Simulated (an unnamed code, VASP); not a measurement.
# Cu2O (Cuprite) in two plane-wave programs, part 3 of 3

One calculation is typed for both programs; each brings its own data sets. How far apart do they land? The cell is taken from a series of runs on this material, whose earlier steps may have relaxed, scaled, displaced or heated it; both programs get it as it stands.

VASP 6.6.1 and the unnamed code.

So far: The starting structure; the unnamed code: zone-centre phonons, PBEsol; VASP: zone-centre phonons, PBEsol.

**3. VASP: zone-centre phonons, PBEsol (continued)**

Level of this step: PBEsol, no spin polarisation; plane waves and PAW (O, Cu) (VASP).

Numbers of over 12 decimals in the logs are rounded to 6 here.

OUTCAR, selected parts (step 3):

```text
ion  position               nearest neighbor table
   1  0.000  0.000  0.000-   3 1.86   4 1.86   5 1.86   6 1.86
   2  0.500  0.500  0.500-   3 1.86   4 1.86   5 1.86   6 1.86
   3  0.250  0.250  0.250-   1 1.86   2 1.86
   4  0.250  0.750  0.750-   1 1.86   2 1.86
   5  0.750  0.750  0.250-   1 1.86   2 1.86
   6  0.750  0.250  0.750-   1 1.86   2 1.86

  LATTYP: Found a simple cubic cell.
 ALAT       =     4.3048898681

 Subroutine GETGRP returns: Found 48 space group operations
 (whereof 24 operations were pure point group operations)

The static configuration has the point symmetry T_d .
 The point group associated with its full space group is O_h .

 Found     35 irreducible k-points:

   k-points           NKPTS =     35   k-points in BZ     NKDIM =     35   number of bands    NBANDS=     34

   dimension x,y,z NGX =    36 NGY =   36 NGZ =   36
   dimension x,y,z NGXF=    72 NGYF=   72 NGZF=   72

   ENCUT  =  600.0 eV  44.10 Ry    6.64 a.u.   8.60  8.60  8.60*2*pi/ulx,y,z

   NELECT =      56.0000    total number of electrons

 k-points in reciprocal lattice and weights: Automatic mesh
   0.00000000  0.00000000  0.00000000       0.002
   0.12500000  0.00000000  0.00000000       0.012
   0.25000000  0.00000000  0.00000000       0.012
   0.37500000  0.00000000  0.00000000       0.012
   0.50000000  0.00000000  0.00000000       0.006
   0.12500000  0.12500000  0.00000000       0.023
   0.25000000  0.12500000  0.00000000       0.047
   0.37500000  0.12500000  0.00000000       0.047
   0.50000000  0.12500000  0.00000000       0.023
[...]
0.50000000  0.50000000  0.37500000       0.012
   0.50000000  0.50000000  0.50000000       0.002

 average (electrostatic) potential at core
       1 -72.2387       2 -72.2387       3 -66.1691       4 -66.1691       5 -66.1691
       6 -66.1691

  Total       -2.9674071     -2.9674071     -2.9674071     -0.0000000     -0.0000000     -0.0000000
  in kB      -59.5938685    -59.5938685    -59.5938685     -0.0000000     -0.0000000     -0.0000000
  external PRESSURE =     -59.5938685 kB  Pullay stress =       0.0000000 kB

  energy-cutoff  :      600.00
  volume of cell :       79.78
[...]
2    -0.41370     0.82021    -0.41370
    3     0.41370    -0.41370     0.82021

 Eigenvectors and eigenvalues of the dynamical matrix
 ----------------------------------------------------

   1 f  =   17.957671 THz   112.831372 2PiTHz  599.003416 cm-1    74.266925 meV
             X         Y         Z           dx          dy          dz
      0.000000  0.000000  0.000000     0.521012    0.082736   -0.335307
      2.152445  2.152445  2.152445     0.521012    0.082736   -0.335307
      1.076222  1.076222  1.076222    -0.081152   -0.057170   -0.034296
      1.076222  3.228667  3.228667    -0.180214    0.147178    0.170052
      3.228667  3.228667  1.076222    -0.212664   -0.188683    0.202503
      3.228667  1.076222  3.228667    -0.048701    0.015666   -0.001846

   2 f  =   17.957671 THz   112.831372 2PiTHz  599.003416 cm-1    74.266925 meV
             X         Y         Z           dx          dy          dz
      0.000000  0.000000  0.000000    -0.162609   -0.476637   -0.370277
      2.152445  2.152445  2.152445    -0.162609   -0.476637   -0.370277
      1.076222  1.076222  1.076222     0.206872    0.224055    0.218235
      1.076222  3.228667  3.228667    -0.125300    0.160278    0.154458
      3.228667  3.228667  1.076222     0.061644    0.078827   -0.032486
      3.228667  1.076222  3.228667     0.019928    0.015050    0.031291

   3 f  =   17.957671 THz   112.831372 2PiTHz  599.003416 cm-1    74.266925 meV
             X         Y         Z           dx          dy          dz
      0.000000  0.000000  0.000000    -0.304687    0.395855   -0.375758
      2.152445  2.152445  2.152445    -0.304687    0.395855   -0.375758
      1.076222  1.076222  1.076222     0.072482    0.034150    0.076371
      1.076222  3.228667  3.228667     0.080364   -0.085353   -0.043132
      3.228667  3.228667  1.076222    -0.074896   -0.113228    0.112128
      3.228667  1.076222  3.228667     0.227742   -0.232730    0.231631

   4 f  =   14.700576 THz    92.366442 2PiTHz  490.358428 cm-1    60.796669 meV
             X         Y         Z           dx          dy          dz
      0.000000  0.000000  0.000000     0.008713   -0.666906   -0.234862
      2.152445  2.152445  2.152445    -0.008713    0.666906    0.234862
      1.076222  1.076222  1.076222     0.000000   -0.000000   -0.000000
      1.076222  3.228667  3.228667    -0.000000   -0.000000    0.000000
      3.228667  3.228667  1.076222    -0.000000    0.000000    0.000000
      3.228667  1.076222  3.228667     0.000000    0.000000    0.000000

   5 f  =   14.700576 THz    92.366442 2PiTHz  490.358428 cm-1    60.796669 meV
             X         Y         Z           dx          dy          dz
      0.000000  0.000000  0.000000    -0.158242    0.227083   -0.650686
      2.152445  2.152445  2.152445     0.158242   -0.227083    0.650686
      1.076222  1.076222  1.076222     0.000000    0.000000   -0.000000
      1.076222  3.228667  3.228667     0.000000   -0.000000   -0.000000
      3.228667  3.228667  1.076222     0.000000    0.000000   -0.000000
      3.228667  1.076222  3.228667    -0.000000    0.000000   -0.000000

   6 f  =   14.700576 THz    92.366442 2PiTHz  490.358428 cm-1    60.796669 meV
             X         Y         Z           dx          dy          dz
      0.000000  0.000000  0.000000     0.689118    0.060577   -0.146448
      2.152445  2.152445  2.152445    -0.689118   -0.060577    0.146448
      1.076222  1.076222  1.076222    -0.000000   -0.000000   -0.000000
      1.076222  3.228667  3.228667    -0.000000    0.000000    0.000000
      3.228667  3.228667  1.076222    -0.000000   -0.000000    0.000000
      3.228667  1.076222  3.228667     0.000000    0.000000    0.000000

   7 f  =    9.873137 THz    62.034751 2PiTHz  329.332412 cm-1    40.831997 meV
             X         Y         Z           dx          dy          dz
      0.000000  0.000000  0.000000     0.000000    0.000000    0.000000
      2.152445  2.152445  2.152445    -0.000000    0.000000    0.000000
      1.076222  1.076222  1.076222     0.288675    0.288675    0.288675
      1.076222  3.228667  3.228667     0.288675   -0.288675   -0.288675
      3.228667  3.228667  1.076222    -0.288675   -0.288675    0.288675
      3.228667  1.076222  3.228667    -0.288675    0.288675   -0.288675

   8 f  =    4.494453 THz    28.239480 2PiTHz  149.918812 cm-1    18.587555 meV
             X         Y         Z           dx          dy          dz
      0.000000  0.000000  0.000000    -0.070460   -0.109622    0.190928
      2.152445  2.152445  2.152445    -0.070460   -0.109622    0.190928
      1.076222  1.076222  1.076222     0.134247    0.200213   -0.306050
      1.076222  3.228667  3.228667    -0.099036    0.402377   -0.103887
      3.228667  3.228667  1.076222    -0.413563   -0.347597    0.210640
      3.228667  1.076222  3.228667     0.448774   -0.145433    0.008477

   9 f  =    4.494453 THz    28.239480 2PiTHz  149.918812 cm-1    18.587555 meV
             X         Y         Z           dx          dy          dz
      0.000000  0.000000  0.000000    -0.147412   -0.125407   -0.126404
      2.152445  2.152445  2.152445    -0.147412   -0.125407   -0.126404
      1.076222  1.076222  1.076222    -0.324414   -0.361482   -0.359803
      1.076222  3.228667  3.228667     0.398079    0.061473    0.063152
      3.228667  3.228667  1.076222     0.038262    0.001195    0.422969
      3.228667  1.076222  3.228667     0.035402    0.424150    0.000014

  10 f  =    4.494453 THz    28.239480 2PiTHz  149.918812 cm-1    18.587555 meV
             X         Y         Z           dx          dy          dz
      0.000000  0.000000  0.000000    -0.163524    0.160285    0.031681
      2.152445  2.152445  2.152445    -0.163524    0.160285    0.031681
      1.076222  1.076222  1.076222     0.316252   -0.229190   -0.012562
      1.076222  3.228667  3.228667    -0.234537    0.239993    0.456620
      3.228667  3.228667  1.076222     0.225352   -0.320090   -0.003269
      3.228667  1.076222  3.228667    -0.143637    0.149093   -0.472452

  11 f  =    2.346719 THz    14.744871 2PiTHz   78.278123 cm-1     9.705246 meV
             X         Y         Z           dx          dy          dz
      0.000000  0.000000  0.000000    -0.000000   -0.000000   -0.000000
      2.152445  2.152445  2.152445    -0.000000   -0.000000   -0.000000
      1.076222  1.076222  1.076222     0.346195    0.014285   -0.360479
      1.076222  3.228667  3.228667     0.346195   -0.014285    0.360479
      3.228667  3.228667  1.076222    -0.346195   -0.014285   -0.360479
      3.228667  1.076222  3.228667    -0.346195    0.014285    0.360479

  12 f  =    2.346719 THz    14.744871 2PiTHz   78.278123 cm-1     9.705246 meV
             X         Y         Z           dx          dy          dz
      0.000000  0.000000  0.000000    -0.000000    0.000000    0.000000
      2.152445  2.152445  2.152445    -0.000000    0.000000    0.000000
      1.076222  1.076222  1.076222     0.216370   -0.407998    0.191628
      1.076222  3.228667  3.228667     0.216370    0.407998   -0.191628
      3.228667  3.228667  1.076222    -0.216370    0.407998    0.191628
      3.228667  1.076222  3.228667    -0.216370   -0.407998   -0.191628

  13 f  =    2.167637 THz    13.619663 2PiTHz   72.304576 cm-1     8.964621 meV
             X         Y         Z           dx          dy          dz
      0.000000  0.000000  0.000000     0.000000    0.000000    0.000000
      2.152445  2.152445  2.152445     0.000000    0.000000   -0.000000
      1.076222  1.076222  1.076222     0.429280   -0.089304   -0.339975
      1.076222  3.228667  3.228667    -0.429280   -0.429187   -0.000093
      3.228667  3.228667  1.076222    -0.089212    0.429187    0.339975
      3.228667  1.076222  3.228667     0.089212    0.089304    0.000093
    [... 43 further lines ...]
      3.228667  3.228667  1.076222     0.456051    0.118250   -0.006920
      3.228667  1.076222  3.228667     0.456125    0.118520   -0.007190

 MACROSCOPIC STATIC DIELECTRIC TENSOR IONIC CONTRIBUTION
 ------------------------------------------------------
           0.835643    -0.000000     0.000000
          -0.000000     0.835643     0.000000
           0.000000     0.000000     0.835643
 ------------------------------------------------------

 ELASTIC MODULI CONTR FROM IONIC RELAXATION (kBar)
 Direction    XX          YY          ZZ          XY          YZ          ZX
 --------------------------------------------------------------------------------
 XX          -0.0000      0.0000      0.0000      0.0000      0.0000     -0.0000
 YY           0.0000     -0.0000      0.0000      0.0000      0.0000      0.0000
 ZZ           0.0000      0.0000     -0.0000     -0.0000      0.0000     -0.0000
 XY           0.0000      0.0000     -0.0000   -494.0347     -0.0000      0.0000
 YZ           0.0000      0.0000      0.0000     -0.0000   -494.0347     -0.0000
 ZX          -0.0000      0.0000     -0.0000      0.0000     -0.0000   -494.0347
 --------------------------------------------------------------------------------

 PIEZOELECTRIC TENSOR IONIC CONTR  for field in x, y, z        (C/m^2)
          XX          YY          ZZ          XY          YZ          ZX
  --------------------------------------------------------------------------------
  x     0.00000     0.00000     0.00000     0.00000    -0.00000    -0.00000
  y     0.00000    -0.00000    -0.00000    -0.00000    -0.00000    -0.00000
  z    -0.00000     0.00000    -0.00000     0.00000    -0.00000     0.00000
```

This run has no spin polarisation, so a moment on Cu, if there is one, isn't seen. With a direct gap this small, the dielectric response converges slowly with the mesh, so tensor and charges are uncertain; a mesh that holds the point of the least gap tends to give too large a tensor.

**4. Comparison**

Known differences besides the potentials themselves: fixed occupations in the unnamed code, narrow Gaussian smearing in VASP; VASP's response is taken on the typed mesh, the unnamed code refines its own for the field response alone; the data sets hold 88 valence electrons in the unnamed code (on its PAW soft_1 files) and 56 in VASP; the cutoff is 420 eV in the unnamed code and 600 eV in VASP; the unnamed code makes its cores anew for this functional, VASP keeps those of its PBE data sets. Total energies have different zeros and are not compared.

Both answers:

```
                                     quantity  unnamed  VASP  difference
                                        ε∞ xx    9.13   9.11     +0.28 %
                                        ε∞ yy    9.13   9.11     +0.28 %
                                        ε∞ zz    9.13   9.11     +0.28 %
 Born charge of O1 (mean of the diagonal) (e)   -1.62  -1.64       +0.02
Born charge of Cu3 (mean of the diagonal) (e)    0.81   0.82       -0.01
                   optical mode 1 to 3 (cm⁻¹)    73.0   72.3     +1.03 %
                   optical mode 4 to 5 (cm⁻¹)    78.5   78.3     +0.26 %
                   optical mode 6 to 8 (cm⁻¹)   150.7  149.9     +0.49 %
                        optical mode 9 (cm⁻¹)   322.6  329.3     -2.03 %
                 optical mode 10 to 12 (cm⁻¹)   481.9  490.4     -1.73 %
                 optical mode 13 to 15 (cm⁻¹)   588.8  599.0     -1.71 %
```

Modes are paired by rising frequency, not by their patterns, so a pair may set unlike modes beside each other; they are those without the splitting of longitudinal modes.

**5. What came out**

| Item | Value |
| --- | --- |
| r.m.s. difference of the optical zone-centre modes, each program's sorted by frequency (zone-centre phonons, PBEsol) | 6.2 cm⁻¹ |
| difference in optical mode 9 (zone-centre phonons, PBEsol) | -2.0 % |

The r.m.s. difference of the optical zone-centre modes, each program's sorted by frequency is 6.2 cm⁻¹ (zone-centre phonons, PBEsol). The data sets hold unlike numbers of valence electrons (88 in the unnamed code and 56 in VASP), so part of the differences may come from the potentials. Among the rows given in per cent, the largest difference of the zone-centre phonons, PBEsol pair is in optical mode 9, -2.0 %. Such differences can come from data sets, numerical settings and the points named under the comparisons, not from the functional's error against experiment.

Wall times of the underlying runs (PBEsol, Cu2O, 6 atoms, k-mesh 8×8×8), on shared hosts:

| program | run | cutoff | hardware | wall time |
| --- | --- | --- | --- | --- |
| VASP | DFPT phonons and dielectric response | 600 eV | 2 MPI ranks of Intel Xeon 6975P-C (Granite Rapids) | not given |
| unnamed code | DFPT phonons | 420 eV | 4 threads of Arm Neoverse V1 | 2.2 min |

[Lines on the potential files, build, host, timing and source positions are cut from VASP's logs without a mark.]

[Logs are printed without paths, hosts, clocks, repeated set-up lines and the standing remarks that a program may print on its own settings, such as how far it seeks lower states.]

[Hosts, paths, dates, database ids (printed as entryN), source tags and the programs' standing remarks are cut or masked in the printed files.]

[VASP runs that did not converge can be left out without a line of their own.]
